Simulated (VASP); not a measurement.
# Lattice of MnAs across functionals and dispersion corrections

Which functional gives the lattice of MnAs as experiment finds it, and is a dearer one worth its cost? The levels: LDA, PBEsol, PBE, r2SCAN, PBE + D3(BJ), r2SCAN + rVV10, optB88-vdW and vdW-DF-cx. The start is a cell from a database of measured crystal structures.

Main program and level: VASP 6.6.1; LDA, DFT+U (Mn d 4 eV), spin-polarised from a ferromagnetic start; plane waves and PAW (Mn_pv, As), in the first sound run; inputs show where later runs differ.

**Measured values to reproduce.**

“Local Symmetry Deviation from the Average Structure of MnAs Revealed by Pair Distribution Function” (2024, pmc:11337163) reports for MnAs, hexagonal NiAs-type (alpha), by synchrotron powder XRD, Rietveld (phase-pure powder from solid-state synthesis, 298 K): lattice constant a (a of hexagonal cell) 3.72132 ± 3e-05 Å [room-temperature average structure; PDF shows local orthorhombic distortion]; lattice constant c (c of hexagonal cell) 5.70548 ± 2e-05 Å [room-temperature average structure; PDF shows local orthorhombic distortion].

Most raw output is cut from this account.

The database entry behind the starting cell differs from later determinations by our own check (0.1 to 0.3 % short, probably kX units), so it need not match the best structure at ambient conditions.

### Step 1. The starting structure

The structure is hexagonal, space group P6_3/mmc (No. 194). Conventional cell: a = 3.710 Å, b = 3.710 Å, c = 5.691 Å, α = 90.00°, β = 90.00°, γ = 120.00°. Nearest to Mn lie 6 As at 2.57 Å and 2 Mn at 2.85 Å. Nearest to As lie 6 Mn at 2.57 Å. Farther neighbours are not listed.

As a file:

```xyz
4
Lattice="3.7100 0.0000 0.0000 -1.8550 3.2130 0.0000 0.0000 0.0000 5.6910" Properties=species:S:1:pos:R:3 pbc="T T T"
Mn    0.0000    0.0000    0.0000
Mn    0.0000    0.0000    2.8455
As    0.0000    2.1420    1.4227
As    1.8550    1.0710    4.2683
```

### Step 2. Magnetic order: ferromagnetic

The properties of a magnet depend on its order, so a few collinear patterns are compared first on the cell as listed, beginning with all moments parallel. LDA, the lowest rung, knows the local density alone. A Hubbard U penalises fractional filling of the localised shell, which semilocal functionals favour.

INCAR reads:

```
SYSTEM = MnAs
PREC = Accurate
ENCUT = 400
EDIFF = 1E-06
NELM = 100
ISMEAR = -1
SIGMA = 0.05
LREAL = .FALSE.
ALGO = Normal
GGA = CA
NBANDS = 31
ISPIN = 2
MAGMOM = 4 4 0 0
LDAU = .TRUE.
LDAUTYPE = 2
LDAUL = 2 -1
LDAUU = 4 0
LDAUJ = 0 0
LDAUPRINT = 1
LASPH = .TRUE.
LMAXMIX = 4
LORBIT = 11
LWAVE = .FALSE.
LCHARG = .FALSE.
KPAR = 8
ISIF = 2
```

POSCAR reads:

```
MnAs
1.0
    3.7100000000      0.0000000000      0.0000000000
   -1.8550000000      3.2129542480      0.0000000000
    0.0000000000      0.0000000000      5.6910000000
Mn As
2 2
Direct
    0.0000000000      0.0000000000      0.0000000000
    0.0000000000      0.0000000000      0.5000000000
    0.3333333333      0.6666666667      0.2500000000
    0.6666666667      0.3333333333      0.7500000000
```

KPOINTS reads:

```
Automatic mesh
0
Gamma
7 7 4
0 0 0
```

PAW data sets: Mn_pv and As (PBE family, release 64).

Started as:

```sh
$ mpirun -np 8 vasp_std
```

Run time: 5.6 s. Hardware: 8 MPI ranks of Intel Xeon 6975P-C (Granite Rapids), shared host; peak memory 1.6 GiB; 38 s of CPU time.

The k-mesh is coarse for a metal. A U on the itinerant d states of such a compound is hard to justify; it moves the bands at the Fermi level and favours large moments. The PAW data sets were made with PBE, though LDA sets exist; this is a small mismatch. At this level the cell is under a pressure of 2.6 GPa, so at these settings it is away from equilibrium.

This step gave:

- SCF cycles: 16
- electrons: 36
- bands: 31
- irreducible k-points: 24
- symmetry operations: 24
- free energy (TOTEN): -26.16 eV
- energy at zero smearing: -26.15 eV
- Fermi energy: 6.742 eV
- pressure: 2.632 GPa
- moment of the cell, from the last line of the log: 7.783 μB
- metallic: yes

Spin moment in the PAW sphere by atom:

```
atom  spin moment in the PAW sphere (μB)
 Mn1                                4.01
 Mn2                                4.01
 As3                               -0.17
 As4                               -0.17
```

The run ends ferromagnetic with a largest moment of 4.01 μB, and the mesh shows no gap.

### Step 3. Magnetic order: antiferromagnetic within the cell

This step: LDA, DFT+U (Mn d 4 eV), spin-polarised from an antiferromagnetic start; plane waves and PAW (Mn_pv, As) (VASP 6.6.1).

Next, a pattern with opposite moments.

Edit INCAR of step 2 so:

```diff
@@ -10,5 +10,5 @@
 GGA = CA
-NBANDS = 31
+NBANDS = 26
 ISPIN = 2
-MAGMOM = 4 4 0 0
+MAGMOM = 4 -4 0 0
 LDAU = .TRUE.
```

POSCAR is that of step 2.

KPOINTS is that of step 2.

Started as:

```sh
$ mpirun -np 8 vasp_std
```

The job ended after 5.6 s (8 MPI ranks; peak memory 1.5 GiB).

Numbers from this step:

- SCF cycles: 17
- bands: 26
- free energy (TOTEN): -25.79 eV
- energy at zero smearing: -25.78 eV
- Fermi energy: 6.417 eV
- pressure: 0.6196 GPa

Spin moment in the PAW sphere by atom:

```
atom  spin moment in the PAW sphere (μB)
 Mn1                                3.93
 Mn2                               -3.93
 As3                                0.00
 As4                                0.00
```

The energy lies +92.6 meV an atom from the first pattern. The run ends antiferromagnetic with a largest moment of 3.93 μB, and the mesh shows no gap.

### Step 4. Magnetic order: antiferromagnetic, q = (0, 0, 1/2)

System of this step: MnAs. It takes space group P6_3/mmc (No. 194, hexagonal). The conventional cell has a = 3.710 Å, b = 3.710 Å, c = 5.691 Å, α = 90.00°, β = 90.00°, γ = 120.00°. Mn has 6 As at 2.57 Å and 2 Mn at 2.85 Å nearest. As has 6 Mn at 2.57 Å nearest. Farther neighbours are not listed.

Next, a pattern with opposite moments, which needs a doubled cell; q is given in the reciprocal vectors of the primitive cell.

Edit INCAR of step 3 so:

```diff
@@ -10,5 +10,5 @@
 GGA = CA
-NBANDS = 26
+NBANDS = 48
 ISPIN = 2
-MAGMOM = 4 -4 0 0
+MAGMOM = 4 -4 4 -4 0 0 0 0
 LDAU = .TRUE.
```

POSCAR reads:

```
MnAs
1.0
    3.7100000000      0.0000000000      0.0000000000
   -1.8550000000      3.2129542480      0.0000000000
    0.0000000000      0.0000000000     11.3820000000
Mn As
4 4
Direct
    0.0000000000      0.0000000000      0.0000000000
    0.0000000000      0.0000000000      0.5000000000
    0.0000000000      0.0000000000      0.2500000000
    0.0000000000      0.0000000000      0.7500000000
    0.3333333333      0.6666666667      0.1250000000
    0.3333333333      0.6666666667      0.6250000000
    0.6666666667      0.3333333333      0.3750000000
    0.6666666667      0.3333333333      0.8750000000
```

KPOINTS reads:

```
Automatic mesh
0
Gamma
7 7 2
0 0 0
```

Started as:

```sh
$ mpirun -np 8 vasp_std
```

It took 15 s on 8 MPI ranks; peak memory 2.2 GiB.

Numbers from this step:

```
electrons               : 72
bands                   : 48
irreducible k-points    : 16
symmetry operations     : 12
free energy (TOTEN)     : -51.9063 eV
energy at zero smearing : -51.8918 eV
Fermi energy            : 6.663 eV
pressure                : 1.066 GPa
```

Spin moment in the PAW sphere by atom:

```
atom  spin moment in the PAW sphere (μB)
 Mn1                                3.95
 Mn2                               -3.95
 Mn3                                3.95
 Mn4                               -3.95
 As5                               -0.17
 As6                                0.17
 As7                                0.00
 As8                                0.00
```

Force by atom:

```
atom  x (eV/Å)  y (eV/Å)  z (eV/Å)   size
 Mn1     0.000     0.000    -0.416  0.416
 Mn2     0.000     0.000    -0.416  0.416
 Mn3     0.000     0.000     0.416  0.416
 Mn4     0.000     0.000     0.416  0.416
 As5     0.000     0.000     0.000  0.000
 As6     0.000     0.000     0.000  0.000
 As7     0.000     0.000     0.000  0.000
 As8     0.000     0.000     0.000  0.000
```

The energy lies +51.0 meV an atom from the first pattern. The run ends antiferromagnetic with a largest moment of 3.95 μB, and the mesh shows no gap.

### Step 5. Magnetic order: antiferromagnetic, q = (1/2, 1/2, 1/2)

INCAR is that of step 4.

POSCAR reads:

```
MnAs
1.0
    7.4200000000      0.0000000000      0.0000000000
    1.8550000000      3.2129542480      0.0000000000
    3.7100000000      0.0000000000      5.6910000000
Mn As
4 4
Direct
    0.0000000000      0.0000000000      0.0000000000
    0.5000000000      0.0000000000      0.0000000000
    0.7500000000      0.0000000000      0.5000000000
    0.2500000000      0.0000000000      0.5000000000
    0.7083333333      0.6666666667      0.2500000000
    0.2083333333      0.6666666667      0.2500000000
    0.7916666667      0.3333333333      0.7500000000
    0.2916666667      0.3333333333      0.7500000000
```

KPOINTS reads:

```
Automatic mesh
0
Gamma
7 7 7
0 0 0
```

Started as:

```sh
$ mpirun -np 8 vasp_std
```

Wall time 52 s (8 MPI ranks); peak memory 3.8 GiB; 6.7 min of CPU time.

At this level the cell is under a pressure of 2.1 GPa, so at these settings it is away from equilibrium.

Numbers from this step:

```yaml
irreducible_k_points: 64
symmetry_operations: 4
free_energy_toten: -51.8287 eV
energy_at_zero_smearing: -51.8149 eV
fermi_energy: 6.537 eV
pressure: 2.059 GPa
```

Spin moment in the PAW sphere by atom:

```
atom  spin moment in the PAW sphere (μB)
 Mn1                                3.95
 Mn2                               -3.95
 Mn3                                3.95
 Mn4                               -3.95
 As5                               -0.08
 As6                                0.08
 As7                                0.00
 As8                                0.00
```

Force by atom:

```
atom  x (eV/Å)  y (eV/Å)  z (eV/Å)   size
 Mn1    -0.168     0.097    -0.134  0.235
 Mn2    -0.168     0.097    -0.134  0.235
 Mn3    -0.168     0.097     0.134  0.235
 Mn4    -0.168     0.097     0.134  0.235
 As5     0.167    -0.096     0.000  0.192
 As6     0.167    -0.096     0.000  0.192
 As7     0.169    -0.097     0.000  0.195
 As8     0.169    -0.097     0.000  0.195
```

The energy lies +60.6 meV an atom from the first pattern. The run ends antiferromagnetic with a largest moment of 3.95 μB, and the mesh shows no gap.

### Step 6. Magnetic order: antiferromagnetic, q = (1/2, 1/2, 0)

INCAR is that of step 5.

POSCAR reads:

```
MnAs
1.0
    7.4200000000      0.0000000000      0.0000000000
    1.8550000000      3.2129542480      0.0000000000
    0.0000000000      0.0000000000      5.6910000000
Mn As
4 4
Direct
    0.0000000000      0.0000000000      0.0000000000
    0.5000000000      0.0000000000      0.0000000000
    0.0000000000      0.0000000000      0.5000000000
    0.5000000000      0.0000000000      0.5000000000
    0.8333333333      0.6666666667      0.2500000000
    0.3333333333      0.6666666667      0.2500000000
    0.1666666667      0.3333333333      0.7500000000
    0.6666666667      0.3333333333      0.7500000000
```

KPOINTS reads:

```
Automatic mesh
0
Gamma
7 7 4
0 0 0
```

Started as:

```sh
$ mpirun -np 8 vasp_std
```

It took 35 s on 8 MPI ranks; peak memory 3.4 GiB.

This step gave:

```
irreducible k-points    : 48
symmetry operations     : 8
free energy (TOTEN)     : -51.6562 eV
energy at zero smearing : -51.6425 eV
Fermi energy            : 6.589 eV
pressure                : 1.403 GPa
```

Spin moment in the PAW sphere by atom:

```
atom  spin moment in the PAW sphere (μB)
 Mn1                                3.93
 Mn2                               -3.93
 Mn3                                3.93
 Mn4                               -3.93
 As5                               -0.02
 As6                                0.02
 As7                               -0.02
 As8                                0.02
```

Force by atom:

```
atom  x (eV/Å)  y (eV/Å)  z (eV/Å)    size
 Mn1    0.0000    0.0000    0.0000  0.0000
 Mn2    0.0000    0.0000    0.0000  0.0000
 Mn3    0.0000    0.0000    0.0000  0.0000
 Mn4    0.0000    0.0000    0.0000  0.0000
 As5    0.0694   -0.0401    0.0000  0.0802
 As6    0.0694   -0.0401    0.0000  0.0802
 As7   -0.0694    0.0401    0.0000  0.0802
 As8   -0.0694    0.0401    0.0000  0.0802
```

The energy lies +82.1 meV an atom from the first pattern. The run ends antiferromagnetic with a largest moment of 3.93 μB, and the mesh shows no gap.

### Step 7. The orders side by side

This step: collinear orders at LDA, DFT+U (Mn d 4 eV); plane waves and PAW (VASP 6.6.1).

No new run; the numbers come from the runs before.

Patterns, by row:

```
                                 start  atoms  energy less that of the first (meV/atom)  largest site moment (μB)          end state
                         ferromagnetic      4                                         0                      4.01      ferromagnetic
     antiferromagnetic within the cell      4                                      92.6                      3.93  antiferromagnetic
    antiferromagnetic, q = (0, 0, 1/2)      8                                        51                      3.95  antiferromagnetic
antiferromagnetic, q = (1/2, 1/2, 1/2)      8                                      60.6                      3.95  antiferromagnetic
  antiferromagnetic, q = (1/2, 1/2, 0)      8                                      82.1                      3.93  antiferromagnetic
```

The session goes on in the lowest magnetic state found: ferromagnetic. The next one lies 51.0 meV an atom higher. The search used LDA + U; the runs below name their own level.

### Step 8. Relaxation with LDA

This step: LDA, spin-polarised from a ferromagnetic start; plane waves and PAW (Mn_pv, As) (VASP 6.6.1).

System of this step: MnAs. The structure is hexagonal, space group P6_3/mmc (No. 194). Conventional cell: a = 3.710 Å, b = 3.710 Å, c = 5.691 Å, α = 90.00°, β = 90.00°, γ = 120.00°. Nearest to Mn lie 6 As at 2.57 Å and 2 Mn at 2.85 Å. Nearest to As lie 6 Mn at 2.57 Å. Farther neighbours are not listed.

Properties are meant for the cell that this level of theory prefers, so cell and atoms are relaxed first (ISIF = 3) until forces and stress are small; EDIFFG sets the threshold.

INCAR reads:

```
SYSTEM = MnAs
PREC = Accurate
ENCUT = 520
EDIFF = 1E-06
NELM = 100
ISMEAR = -1
SIGMA = 0.05
LREAL = .FALSE.
ALGO = Normal
GGA = CA
NBANDS = 31
ISPIN = 2
MAGMOM = 4.01 4.01 -0.17 -0.17
LASPH = .TRUE.
LMAXMIX = 4
LORBIT = 11
LWAVE = .FALSE.
LCHARG = .FALSE.
KPAR = 8
IBRION = 2
NSW = 60
ISIF = 3
EDIFFG = -0.01
```

POSCAR reads:

```
MnAs
1.0
    3.7100000000      0.0000000000      0.0000000000
   -1.8550000000      3.2129542480      0.0000000000
    0.0000000000      0.0000000000      5.6910000000
Mn As
2 2
Direct
    0.0000000000      0.0000000000      0.0000000000
    0.0000000000      0.0000000000      0.5000000000
    0.3333333333      0.6666666667      0.2500000000
    0.6666666667      0.3333333333      0.7500000000
```

KPOINTS reads:

```
Automatic mesh
0
Gamma
8 8 5
0 0 0
```

Started as:

```sh
$ mpirun -np 8 vasp_std
```

Elapsed: 1.8 min, on 8 MPI ranks; peak memory 2.2 GiB.

The moments of the start collapse, so the state is non-magnetic. After so large a change of volume the plane waves of the start cell no longer fit, so the final stress carries a basis-set error. The run keeps the 24 symmetry operations of its start, so it cannot find a distortion of lower symmetry.

Relaxation path:

```
step  energy less that of the first step (eV)  largest force (eV/Å)  pressure (GPa)  volume (Å³)
   1                                   0.0000                0.0000          -15.01        67.84
   2                                  -0.4939                0.0000            0.34        53.40
   3                                  -0.4761                0.0000           -4.41        54.78
   4                                  -0.4937                0.0000           -0.65        53.66
   5                                  -0.4945                0.0000           -0.61        53.63
   6                                  -0.4976                0.0000           -0.37        53.51
   7                                  -0.5066                0.0000            0.05        53.26
   8                                  -0.5266                0.0000            1.00        52.74
   9                                  -0.5001                0.0000            3.86        51.54
  10                                  -0.5334                0.0000            1.56        52.44
  11                                  -0.5336                0.0000            2.21        52.20
  12                                  -0.5343                0.0000            1.89        52.30
  13                                  -0.5353                0.0000            1.61        52.36
  14                                  -0.5366                0.0000            0.75        52.54
  15                                  -0.5366                0.0000            0.69        52.55
  16                                  -0.5368                0.0000            0.62        52.58
  17                                  -0.5373                0.0000            0.38        52.68
  18                                  -0.5373                0.0000           -0.31        52.87
  19                                  -0.5374                0.0000            0.03        52.77
```

```
conventional cell, symmetrised  before  after   change
                         a (Å)   3.710  3.311  -10.7 %
                         b (Å)   3.710  3.311  -10.7 %
                         c (Å)   5.691  5.557   -2.3 %
              volume (Å³/atom)   16.96  13.19  -22.2 %
```

Final coordinates:

```xyz
4
Lattice="3.3113 0.0000 0.0000 -1.6556 2.8676 0.0000 0.0000 0.0000 5.5573" Properties=species:S:1:pos:R:3 pbc="T T T"
Mn    0.0000    0.0000    0.0000
Mn    0.0000    0.0000    2.7786
As    0.0000    1.9118    1.3893
As    1.6556    0.9559    4.1680
```

Numbers from this step:

```
electrons                                         : 36
bands                                             : 31
irreducible k-points                              : 30
symmetry operations                               : 24
free energy (TOTEN)                               : -31.56 eV
energy at zero smearing                           : -31.54 eV
Fermi energy                                      : 9.095 eV
pressure                                          : 0.02800 GPa
moment of the cell, from the last line of the log : 0 μB
SCF cycles over all ionic steps                   : 168
```

Spin moment in the PAW sphere by atom:

```
atom  spin moment in the PAW sphere (μB)
 Mn1                              0.0020
 Mn2                              0.0020
 As3                              0.0000
 As4                              0.0000
```

It ends with forces that vanish by symmetry and a pressure of 0.03 GPa. The volume lies -22.2 % from that of the database's start, which holds the thermal and zero-point expansion of its experiment. That is far more than a functional's usual error. The conventional cell has a = 3.311 and c = 5.557 Å. The moments are lost on the way, which shrinks a magnet's cell; a magnetic solution may have been missed.

### Step 9. Relaxation with PBEsol

This step: PBEsol, spin-polarised from a ferromagnetic start; plane waves and PAW (Mn_pv, As) (VASP 6.6.1).

PBEsol restores the gradient expansion of exchange and is tuned for the cells of solids.

Edit INCAR of step 8 so:

```diff
@@ -9,3 +9,3 @@
 ALGO = Normal
-GGA = CA
+GGA = PS
 NBANDS = 31
```

POSCAR is that of step 8.

KPOINTS is that of step 8.

Started as:

```sh
$ mpirun -np 8 vasp_std
```

The job ended after 42 s (8 MPI ranks; peak memory 2.4 GiB).

The magnetic order is the lowest of the few collinear ones that converged above; longer or canted patterns were not tried. The PAW data sets were made with PBE, which is usual practice but a small mismatch for other functionals.

Relaxation path:

```
step  energy less that of the first step (eV)  largest force (eV/Å)  pressure (GPa)  volume (Å³)
   1                                   0.0000                0.0000           -8.51        67.84
   2                                  -0.2865                0.0000           -0.27        59.36
   3                                  -0.2868                0.0000           -0.07        59.19
   4                                  -0.2872                0.0000           -0.11        59.22
   5                                  -0.2875                0.0000           -0.19        59.27
   6                                  -0.2875                0.0000            0.08        59.08
```

```
conventional cell, symmetrised  before  after   change
                         a (Å)   3.710  3.572   -3.7 %
                         b (Å)   3.710  3.572   -3.7 %
                         c (Å)   5.691  5.346   -6.1 %
              volume (Å³/atom)   16.96  14.77  -12.9 %
```

The relaxed structure:

```cif
data_structure
_symmetry_space_group_name_H-M 'P 1'
_symmetry_Int_Tables_number 1
_cell_length_a 3.5723
_cell_length_b 3.5723
_cell_length_c 5.3456
_cell_angle_alpha 90.000
_cell_angle_beta 90.000
_cell_angle_gamma 120.000
_cell_volume 59.08
loop_
_atom_site_label
_atom_site_type_symbol
_atom_site_fract_x
_atom_site_fract_y
_atom_site_fract_z
_atom_site_occupancy
Mn1 Mn 0.00000 0.00000 0.00000 1
Mn2 Mn 0.00000 0.00000 0.50000 1
As3 As 0.33333 0.66667 0.25000 1
As4 As 0.66667 0.33333 0.75000 1
```

This step gave:

```yaml
free_energy_toten: -30.54 eV
energy_at_zero_smearing: -30.53 eV
fermi_energy: 8.123 eV
pressure: 0.07577 GPa
moment_of_the_cell_from_the_last_line_of_the_log: 4.862 μB
scf_cycles_over_all_ionic_steps: 54
```

Spin moment in the PAW sphere by atom:

```
atom  spin moment in the PAW sphere (μB)
 Mn1                                2.48
 Mn2                                2.48
 As3                               -0.09
 As4                               -0.09
```

It ends at 14.77 Å³/atom, -12.9 % from the start, with 0.08 GPa left. The conventional cell has a = 3.572 and c = 5.346 Å. The largest moment is 2.48 μB. That is far more than a functional's usual error.

(Part 1 of 2 ends here.)

[Lines on the potential files, build, host, timing and source positions are cut from VASP's logs without a mark.]

[Logs are printed without paths, hosts, clocks, repeated set-up lines and the standing remarks that a program may print on its own settings, such as how far it seeks lower states.]

[Hosts, paths, dates, database ids (printed as entryN), source tags and the programs' standing remarks are cut or masked in the printed files.]

[A measured line is paired with the nearest computed mode of its activity, which favours agreement.]

[In band tables of VASP the shares of atoms and orbitals are scaled to a sum of 1 inside the atoms' spheres.]
